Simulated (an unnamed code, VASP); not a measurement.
## BAs: VASP beside the unnamed code

Aim: how closely do two programs agree when they are given the same cell, functional and k mesh? The cell is taken from a series of runs on this material, whose earlier steps may have relaxed, scaled, displaced or heated it; both programs get it as it stands.

Calculated with the unnamed code; plane waves, with VASP 6.6.1 beside it; LDA.

**1. The starting structure**

Symmetry: F-43m, No. 216, cubic system. The conventional cell has a = 4.732 Å, b = 4.732 Å, c = 4.732 Å, α = 90.00°, β = 90.00°, γ = 90.00°. Nearest to B lie 4 As at 2.05 Å. Nearest to As lie 4 B at 2.05 Å. Farther neighbours are not listed.

**2. VASP: zone-centre phonons, LDA**

Second derivatives magnify differences that forces hide, and they need a tight electronic threshold.

Lines of VASP's logs that name or quote its potential files are left out.

Input file INCAR:

```
SYSTEM = BAs
PREC = Accurate
ENCUT = 500
EDIFF = 1E-08
NELM = 120
ISMEAR = -1
SIGMA = 0.03
LREAL = .FALSE.
ALGO = Normal
GGA = CA
NELECT = 8.002648
NBANDS = 10
LORBIT = 11
LWAVE = .FALSE.
LCHARG = .FALSE.
ISIF = 2
IBRION = 8
LASPH = .TRUE.
GGA_COMPAT = .FALSE.
KPAR = 2
```

Input file POSCAR:

```
BAs
1.0
    0.0000000000      2.3658309558      2.3658309558
    2.3658309558      0.0000000000      2.3658309558
    2.3658309558      2.3658309558      0.0000000000
B As
1 1
Direct
    0.0000000000      0.0000000000      0.0000000000
    0.7500000000      0.7500000000      0.7500000000
```

Input file KPOINTS:

```
Automatic mesh
0
Gamma
36 36 36
0 0 0
```

The projector-augmented-wave data sets are B and As (LDA family, release 64).

Launch:

```sh
mpirun -np 2 vasp_std
```

Numbers of over 12 decimals in the logs are rounded to 6 here.

Log:

```text
[banner, memory and clock lines left out]
running    2 mpi-ranks, on    1 nodes
 distrk:  each k-point on    1 cores,    2 groups
 distr:  one band on    1 cores,    1 groups

 POSCAR found type information on POSCAR B As
 POSCAR found :  2 types and       2 ions
 LDA part: xc-table for (Slater(with rela. corr.)+CA(PZ))
 , standard interpolation
 POSCAR, INCAR and KPOINTS ok, starting setup
 FFT: planning ... GRIDC
 FFT: planning ... GRID_SOFT
 FFT: planning ... GRID
 WAVECAR not read
 entering main loop
       N       E                     dE             d eps       ncg     rms          rms(c)
DAV:   1     0.104981443650E+02    0.10498E+02   -0.37686E+03 24848   0.683E+02
DAV:   2    -0.130610889534E+02   -0.23559E+02   -0.22583E+02 34490   0.106E+02
DAV:   3    -0.136897511263E+02   -0.62866E+00   -0.62750E+00 29596   0.172E+01
DAV:   4    -0.136914909431E+02   -0.17398E-02   -0.17397E-02 29896   0.100E+00
DAV:   5    -0.136914938321E+02   -0.28890E-05   -0.28878E-05 29044   0.409E-02BRMIX: very serious problems
 the old and the new charge density differ
 old charge density:     8.00000 new    8.00265
BRMIX: very serious problems
 the old and the new charge density differ
 old charge density:     8.00000 new    8.00265
    0.523E+00
DAV:   6    -0.130067658162E+02    0.68473E+00   -0.18506E+00 26780   0.598E+00    0.247E+00
DAV:   7    -0.129194835758E+02    0.87282E-01   -0.21854E-01 29744   0.250E+00    0.904E-01
DAV:   8    -0.129059156578E+02    0.13568E-01   -0.25183E-02 27092   0.888E-01    0.104E-01
DAV:   9    -0.129059402353E+02   -0.24577E-04   -0.72906E-04 28618   0.182E-01    0.591E-02
DAV:  10    -0.129059461297E+02   -0.58945E-05   -0.84488E-05 26832   0.552E-02    0.142E-02
DAV:  11    -0.129059475560E+02   -0.14263E-05   -0.16430E-06 30048   0.941E-03    0.131E-02
DAV:  12    -0.129059473944E+02    0.16158E-06   -0.79572E-07 27400   0.397E-03    0.295E-03
DAV:  13    -0.129059473966E+02   -0.21872E-08   -0.29644E-08 28392   0.126E-03
   1 F= -.12905947E+02 E0= -.12905870E+02  d E =-.154028E-03
 Linear response reoptimize wavefunctions to high precision
DAV:   1    -0.129059473958E+02    0.81968E-09   -0.58596E-09 27404   0.355E-04
DAV:   2    -0.129059473958E+02   -0.14836E-10   -0.12996E-10 15406   0.959E-05
 Linear response DOF=           2
 Linear response progress:
  Degree of freedom:   1/  2
       N       E                     dE             d eps       ncg     rms          rms(c)
RMM:   1    -0.439444270978E-01   -0.43944E-01    0.12812E-03305050   0.109E+00
RMM:   2    -0.410768068415E-01    0.28676E-02   -0.10538E-03199113   0.216E-01    0.103E-01
RMM:   3    -0.411170061468E-01   -0.40199E-04   -0.13517E-04210957   0.700E-02    0.538E-02
RMM:   4    -0.414091808599E-01   -0.29217E-03   -0.12494E-04206654   0.647E-02    0.750E-03
RMM:   5    -0.413891161092E-01    0.20065E-04    0.11989E-07219431   0.700E-03    0.717E-04
RMM:   6    -0.413870977227E-01    0.20184E-05    0.46946E-08217828   0.554E-04    0.273E-04
RMM:   7    -0.413864009528E-01    0.69677E-06    0.22359E-08222434   0.254E-04    0.486E-05
RMM:   8    -0.413864986064E-01   -0.97654E-07   -0.30576E-09224403   0.517E-05    0.135E-05
RMM:   9    -0.413864558106E-01    0.42796E-07   -0.43532E-09232106   0.321E-05    0.169E-06
RMM:  10    -0.413864563012E-01   -0.49063E-09   -0.23510E-09209494   0.231E-05    0.394E-07
 first order change of Fermi-energy   0.23583E-04
 force on displaced ion       1 direction 1 : -17.235   0.000   0.000
 Linear response progress:
  Degree of freedom:   2/  2
       N       E                     dE             d eps       ncg     rms          rms(c)
RMM:   1    -0.400110337084E-01   -0.40011E-01    0.29518E-02308451   0.115E+00
RMM:   2    -0.377592071649E-01    0.22518E-02   -0.10000E-03201871   0.216E-01    0.976E-02
RMM:   3    -0.376420369959E-01    0.11717E-03   -0.28944E-05217176   0.267E-02    0.571E-02
RMM:   4    -0.376752347868E-01   -0.33198E-04   -0.33649E-05214087   0.298E-02    0.316E-03
RMM:   5    -0.376685539523E-01    0.66808E-05   -0.13992E-06223765   0.251E-03    0.855E-04
RMM:   6    -0.376649650821E-01    0.35889E-05   -0.60324E-08222444   0.460E-04    0.132E-04
RMM:   7    -0.376644077952E-01    0.55729E-06   -0.10931E-08228881   0.883E-05    0.473E-05
RMM:   8    -0.376643532764E-01    0.54519E-07   -0.34682E-08221608   0.393E-05    0.140E-05
RMM:   9    -0.376643925200E-01   -0.39244E-07   -0.46575E-08232959   0.279E-05    0.664E-07
RMM:  10    -0.376643969658E-01   -0.44458E-08   -0.48036E-08170540   0.237E-05    0.251E-07
 first order change of Fermi-energy   0.54830E-05
 force on displaced ion       2 direction 1 : -17.235  -0.000  -0.000
 Linear response finished
```

OUTCAR, selected parts (step 2):

```text
NELECT = 8.002648

 ion  position               nearest neighbor table
   1  0.000  0.000  0.000-   2 2.05   2 2.05   2 2.05   2 2.05
   2  0.750  0.750  0.750-   1 2.05   1 2.05   1 2.05   1 2.05

  LATTYP: Found a face centered cubic cell.
 ALAT       =     4.7316619116

 Subroutine GETGRP returns: Found 24 space group operations
 (whereof 24 operations were pure point group operations)

The static configuration has the point symmetry T_d .

 Found   1240 irreducible k-points:

   k-points           NKPTS =   1240   k-points in BZ     NKDIM =   1240   number of bands    NBANDS=     10

   dimension x,y,z NGX =    24 NGY =   24 NGZ =   24
   dimension x,y,z NGXF=    48 NGYF=   48 NGZF=   48

   ENCUT  =  500.0 eV  36.75 Ry    6.06 a.u.   6.10  6.10  6.10*2*pi/ulx,y,z

 k-points in reciprocal lattice and weights: Automatic mesh
   0.00000000  0.00000000  0.00000000       0.000
   0.02777778  0.00000000  0.00000000       0.000
   0.05555556  0.00000000  0.00000000       0.000
   0.08333333  0.00000000  0.00000000       0.000
   0.11111111  0.00000000  0.00000000       0.000
   0.13888889  0.00000000  0.00000000       0.000
   0.16666667  0.00000000  0.00000000       0.000
   0.19444444  0.00000000  0.00000000       0.000
   0.22222222  0.00000000  0.00000000       0.000
[...]
-0.27777778  0.50000000  0.22222222       0.000
  -0.25000000  0.50000000  0.25000000       0.000

 average (electrostatic) potential at core
       1 -31.5852       2 -51.6966

  Total        0.1955067      0.1955067      0.1955067     -0.0000000     -0.0000000     -0.0000000
  in kB       11.8274480     11.8274480     11.8274480     -0.0000000     -0.0000000     -0.0000000
  external PRESSURE =      11.8274480 kB  Pullay stress =       0.0000000 kB

  energy-cutoff  :      500.00
  volume of cell :       26.48
      direct lattice vectors                 reciprocal lattice vectors
     0.000000000  2.365830956  2.365830956    -0.211342234  0.211342234  0.211342234
     2.365830956  0.000000000  2.365830956     0.211342234 -0.211342234  0.211342234
     2.365830956  2.365830956  0.000000000     0.211342234  0.211342234 -0.211342234

 POSITION                                       TOTAL-FORCE (eV/Angst)
 -----------------------------------------------------------------------------------
      0.00000      0.00000      0.00000         0.000000      0.000000      0.000000
      3.54875      3.54875      3.54875        -0.000000     -0.000000     -0.000000
 -----------------------------------------------------------------------------------
    total drift:                               -0.000000     -0.000000     -0.000000

 Eigenvectors and eigenvalues of the dynamical matrix
 ----------------------------------------------------

   1 f  =   21.115036 THz   132.669681 2PiTHz  704.321774 cm-1    87.324731 meV
             X         Y         Z           dx          dy          dz
      0.000000  0.000000  0.000000     0.000000   -0.000000   -0.934824
      3.548746  3.548746  3.548746     0.000000    0.000000    0.355110

   2 f  =   21.115036 THz   132.669681 2PiTHz  704.321774 cm-1    87.324731 meV
             X         Y         Z           dx          dy          dz
      0.000000  0.000000  0.000000     0.934824    0.000000    0.000000
      3.548746  3.548746  3.548746    -0.355110    0.000000    0.000000

   3 f  =   21.115036 THz   132.669681 2PiTHz  704.321774 cm-1    87.324731 meV
             X         Y         Z           dx          dy          dz
      0.000000  0.000000  0.000000     0.000000   -0.934824    0.000000
      3.548746  3.548746  3.548746     0.000000    0.355110    0.000000

   4 f/i=    0.000079 THz     0.000497 2PiTHz    0.002639 cm-1     0.000327 meV
             X         Y         Z           dx          dy          dz
      0.000000  0.000000  0.000000     0.036798   -0.027005   -0.352165
      3.548746  3.548746  3.548746     0.096870   -0.071089   -0.927070

   5 f/i=    0.000079 THz     0.000497 2PiTHz    0.002639 cm-1     0.000327 meV
             X         Y         Z           dx          dy          dz
      0.000000  0.000000  0.000000    -0.008023    0.353916   -0.027977
      3.548746  3.548746  3.548746    -0.021119    0.931679   -0.073649

   6 f/i=    0.000079 THz     0.000497 2PiTHz    0.002639 cm-1     0.000327 meV
             X         Y         Z           dx          dy          dz
      0.000000  0.000000  0.000000     0.353107    0.010855    0.036064
      3.548746  3.548746  3.548746     0.929552    0.028576    0.094938

 ELASTIC MODULI CONTR FROM IONIC RELAXATION (kBar)
 Direction    XX          YY          ZZ          XY          YZ          ZX
 --------------------------------------------------------------------------------
 XX          -0.0000     -0.0000     -0.0000      0.0000      0.0000      0.0000
 YY          -0.0000     -0.0000     -0.0000      0.0000      0.0000     -0.0000
 ZZ          -0.0000     -0.0000     -0.0000      0.0000      0.0000      0.0000
 XY           0.0000      0.0000      0.0000   -217.5053      0.0000     -0.0000
 YZ           0.0000      0.0000      0.0000      0.0000   -217.5053      0.0000
 ZX           0.0000     -0.0000      0.0000     -0.0000      0.0000   -217.5053
 --------------------------------------------------------------------------------
```

**3. The unnamed code: zone-centre phonons, LDA**

The unnamed code runs on its PAW soft_1 files.

The same cell, functional (in two slightly different forms), mesh and smearing now go to the unnamed code, which takes its cutoff from its data sets.

Input file input.yaml:

```yaml
crystal:
  lattice:
    - [0.0, 2.3658309558, 2.3658309558]
    - [2.3658309558, 0.0, 2.3658309558]
    - [2.3658309558, 2.3658309558, 0.0]
  atoms:
    - { symbol: B, position: [0.0, 0.0, 0.0] }
    - { symbol: As, position: [0.75, 0.75, 0.75] }
total_charge: -0.002648
kpoints:
  mp_grid: { grid: [36, 36, 36] }
hamiltonian:
  xc: lda
  pseudopotentials: { kind: paw, paw: { folder: soft_1 }, xc_functional: pbe }
scf:
  occupations: { method: fermi_dirac, width: 0.03 }
output:
  eigenvalues: true
phonons:
  method: dfpt
```

Launch:

```sh
dft run input.yaml --threads 4 --pin off --max-ram 16384MiB --backend cpu --events-out ev --progress --plain --runs-dir out
```

Log:

```text
zone centre: on kpoints.mp_grid the ground state, and the responses unless they are solved on pairs of k-points, stand on 3349 of the mesh's 46656 k-points, reduced under 8 symmetry operations, with k and −k counted as one. Each operation leaves every solved displacement unchanged or reverses it
Engine: dft, aarch64-unknown-linux-gnu
Pseudopotentials: kind: paw
Pseudopotential: B, paw, valence charge 3, recommended cutoff 420 eV (normal), soft_1/B.paw
Pseudopotential: As, paw, valence charge 15, recommended cutoff 420 eV (normal), soft_1/As.paw
Functional definition: SPW92
  exchange = slater_x
  correlation = pw_c
Crystal: 2 atoms, lattice volume = 26.484 Å³
Basis set: ecut = 420 eV, 531 PW (Γ), exchange–correlation on 48×48×48 points (8 copies of the dense FFT grid, shifted against one another)
Bands: 14, of which v1, the nominal top of the filled ones, is band 9 counted from 1 (8 counted from 0)
Symmetry: 24 space group operations
k-points: 3349 of 46656 (irreducible under 8 space group operations, time reversal used)
Non-local potential: B, projectors of the file, l = 0: 2, l = 1: 2, l = 2: 1
Non-local potential: As, projectors of the file, l = 0: 2, l = 1: 2, l = 2: 3, l = 3: 1
PAW form: soft (Blöchl's): semilocal exchange-correlation on the pseudo side does not see the compensation charge
PAW frozen core: B, regenerated for the run's functional, and the local potential with it (the file was generated under x = pbe(κ = 0.804, μ = 0.219515), c = pbe(β = 0.066725))
PAW frozen core: As, regenerated for the run's functional, and the local potential with it (the file was generated under x = pbe(κ = 0.804, μ = 0.219515), c = pbe(β = 0.066725))
PAW one-centre angular grid: B, 110 points (default); XC on 64 Gauss nodes
PAW one-centre angular grid: As, 590 points (default); XC on 64 Gauss nodes
Initial density: superposition of atomic densities (chi_scale 0.1, normalization cell, long waves kept (reshape's long-wave potential 0.00 eV rms))
Initial wavefunctions: pseudopotential atomic-orbital guess
Functional: x = slater, c = lda
SCF iter   1: F=—  HF=-4924.210855 eV  |F-HF|=—  |Δ(HF+E_count)|=         —  Δρ=7.89e-2  dr2=2.12e0  ethr=3.10e-3  ⟨swp⟩=5.9  Hψ=283861  notcnv=0
preconditioner: auto → none  [metal: Δε(μ)=0.026 eV  Ē_g=13.749 eV  σ=0.030 eV  W_gap=0.21  n_scr=8 (ndim 8)  ℏωp=20.4 eV  f_vac=0.000  D(μ)=0.05/eV (n_scr^D=0)  sad-step TF]
SCF iter   2: F=—  HF=-4923.710781 eV  |F-HF|=—  |Δ(HF+E_count)|=   5.00e-1  Δρ=4.17e-2  dr2=5.82e-1  ethr=3.10e-3  ⟨swp⟩=2.0  Hψ=87703  notcnv=0  defer=2918
SCF iter   3: F=—  HF=-4923.515193 eV  |F-HF|=—  |Δ(HF+E_count)|=   1.96e-1  Δρ=7.90e-3  dr2=2.34e-2  ethr=3.10e-3  ⟨swp⟩=2.9  Hψ=72138  notcnv=0  defer=2918
SCF iter   4: F=—  HF=-4923.503803 eV  |F-HF|=—  |Δ(HF+E_count)|=   1.14e-2  Δρ=1.37e-3  dr2=3.49e-4  ethr=1.30e-4  ⟨swp⟩=2.6  Hψ=91882  notcnv=0  defer=2918
SCF iter   5: F=—  HF=-4923.503621 eV  |F-HF|=—  |Δ(HF+E_count)|=   1.82e-4  Δρ=5.50e-4  dr2=3.76e-5  ethr=1.94e-6  ⟨swp⟩=2.1  Hψ=76646  notcnv=0  defer=2913
SCF iter   6: F=—  HF=-4923.503648 eV  |F-HF|=—  |Δ(HF+E_count)|=   2.74e-5  Δρ=4.25e-5  dr2=2.87e-7  ethr=2.09e-7  ⟨swp⟩=1.7  Hψ=50494  notcnv=0  defer=2913
SCF iter   7: F=—  HF=-4923.503648 eV  |F-HF|=—  |Δ(HF+E_count)|=   8.92e-8  Δρ=4.46e-6  dr2=2.18e-9  ethr=1.59e-9  ⟨swp⟩=2.0  Hψ=73147  notcnv=0  defer=2913
SCF iter   8: F=—  HF=-4923.503648 eV  |F-HF|=—  |Δ(HF+E_count)|=  9.18e-10  Δρ=1.36e-7  dr2=4.60e-12  ethr=1.00e-12  ⟨swp⟩=9.6  Hψ=278964  notcnv=0
SCF iter   9: F=-4923.503648 eV  HF=-4923.503648 eV  |F-HF|=1.82e-12  |Δ(HF+E_count)|=  5.46e-12  Δρ=3.51e-8  dr2=1.81e-13  ethr=1.00e-12  ⟨swp⟩=5.0  Hψ=177556  notcnv=0
SCF 1 converged in 9 iterations: F = -4923.503648 eV  dr2 = 1.81e-13
  greatest PAW one-centre occupation: 0.999 electrons in one spin orbital (limit 2), on the As atom at site 1 (counted from 0), in its partial waves of l = 2
DFPT response loops at Γ: preconditioner auto → Kerker (q_TF=auto, 2.558 Å⁻¹) (partly filled bands, converged f_vac=0.000); β = 1.00, the filter's whole step (`scf.mixing.beta` (0.50) is not read by the response loops under this deck's `scf.mixing.preconditioner`; to damp them name `kerker` or `kerker_dos`, under which they read `scf.mixing.beta`, and type it under 1.00, their step now; both keys bind the ground state too); Broyden in place of MSR1
SCF converged after 9 iterations
Free energy (F): -4923.503648 eV
Harris-Foulkes:  -4923.503648 eV  (|F-HF|=1.82e-12)
Internal energy: -4923.503494 eV  (E = F + TS)
E sigma→0 (E₀):  -4923.503571 eV
Entropy (-TS):   -0.000154 eV (-0.077 meV/atom)
Fermi energy:    12.012641 eV
--- Per-component energies (eV) ---
  E_band       = -217.330733
  E_kinetic    = 148.625141
  E_local      = -1936.428324  (includes V_loc(G=0)·N_el)
  E_nonlocal   = -379.998243
  E_hartree    = 1093.332345
  E_xc         = -103.511838
  E_vxc        = -113.410162  (∫ρ·V_xc dr)
  E_paw        = -2005.332515  (= ΣΔE_a)
  E_vpaw       = -122.783834  (= ΣTr[D̂ρ^β])
  E_aug_tail   = -0.000004  (compensation charges beyond the density's cutoff)
  E_ewald      = -1742.311119
  E_core_change = 2.121063  (= ΣΔE_core)
  E_smearing   = -0.000154  (= −TS)
  E_closure    = 0.000000  (closes the sum)
  E_deformation_potential = -0.046191  (in the stress; not in F)
  Σ components = -4923.503648   (vs F -4923.503648, Δ=0.00e0)
--- Band table (eV; the first three rows and the last of 3349) ---
  k-point 0: bands = [... 5 lower, -4.7910, 10.8603, 10.8603, 10.8603, 14.1497, 14.1497, 14.1497, 15.8713, ... 1 higher]
  k-point 1: bands = [... 5 lower, -4.7780, 10.7197, 10.8326, 10.8326, 14.1858, 14.1858, 14.1914, 15.9381, ... 1 higher]
  k-point 2: bands = [... 5 lower, -4.7391, 10.3426, 10.7537, 10.7537, 14.2727, 14.2890, 14.2890, 16.1384, ... 1 higher]
  k-point 3348: bands = [... 5 lower, -0.3569, 2.8075, 5.1884, 5.4922, 16.0692, 16.8725, 17.6321, 18.0892, ... 1 higher]
--- Phonons (Γ-DFPT): 2 representative perturbations + reference, on 3349 of 46656 k-points (Σ response iterations 6) ---
  k mesh reduced under 8 symmetry operations, with k and −k counted as one. Each operation leaves every solved displacement unchanged or reverses it
  ASR residual: 1.897e-5 → 0.000e0 eV/Å²; symmetrization residual: 5.515e-7 eV/Å²
  ASR residual per site (eV/Å²): 1.90e-5 4.00e-6
  Γ frequencies (cm⁻¹): 0.00 0.00 0.00 699.24 699.24 699.24
  non-analytic LO–TO correction: not included (Born effective charges unavailable; polar crystals: no LO–TO splitting at Γ)
```

Run time: 1.8 min. Hardware: 4 threads of Arm Neoverse V1, shared host; peak memory 3.5 GiB.

Reading the cycles: dr2 is the Hartree energy of the density residual (eV), the measure of convergence; HF is the Harris–Foulkes estimate of the energy, which meets the free energy F at convergence.

**4. Differences**

Known differences besides the potentials themselves: the two LDA forms differ slightly; the cutoff is 420 eV in the unnamed code and 500 eV in VASP; VASP's log shows a relativistic correction to its local exchange, the unnamed code's none. Total energies have different zeros and are not compared.

The two programs side by side:

```csv
quantity,unnamed code,VASP,difference
optical mode 1 to 3 (cm⁻¹),699.2,704.3,-0.72 %
```

Modes are paired by rising frequency, not by their patterns, so a pair may set unlike modes beside each other; they are those without the splitting of longitudinal modes. The cell carries a charge of -0.002648 e against a uniform background, so its pressure also hangs on how the neutralising background is counted, and in a defect's cell a gap may be the spacing between its levels.

**5. Summary of results**

```json
{
 "r.m.s. difference of the optical zone-centre modes, each program's sorted by frequency (zone-centre phonons, LDA)": "5.1 cm⁻¹",
 "difference in optical mode 1 to 3 (zone-centre phonons, LDA)": "-0.7 %"
}
```

The r.m.s. difference of the optical zone-centre modes, each program's sorted by frequency is 5.1 cm⁻¹ (zone-centre phonons, LDA). The data sets hold unlike numbers of valence electrons (18.0026 in the unnamed code and 8.0026 in VASP), so part of the differences may come from the potentials. Among the rows given in per cent, the largest difference of the zone-centre phonons, LDA pair is in optical mode 1 to 3, -0.7 %. Such differences can come from data sets, numerical settings and the points named under the comparisons, not from the functional's error against experiment.

[Lines on the potential files, build, host, timing and source positions are cut from VASP's logs without a mark.]

[Logs are printed without paths, hosts, clocks, repeated set-up lines and the standing remarks that a program may print on its own settings, such as how far it seeks lower states.]

[Hosts, paths, dates, database ids (printed as entryN), source tags and the programs' standing remarks are cut or masked in the printed files.]

[VASP runs that did not converge can be left out without a line of their own.]
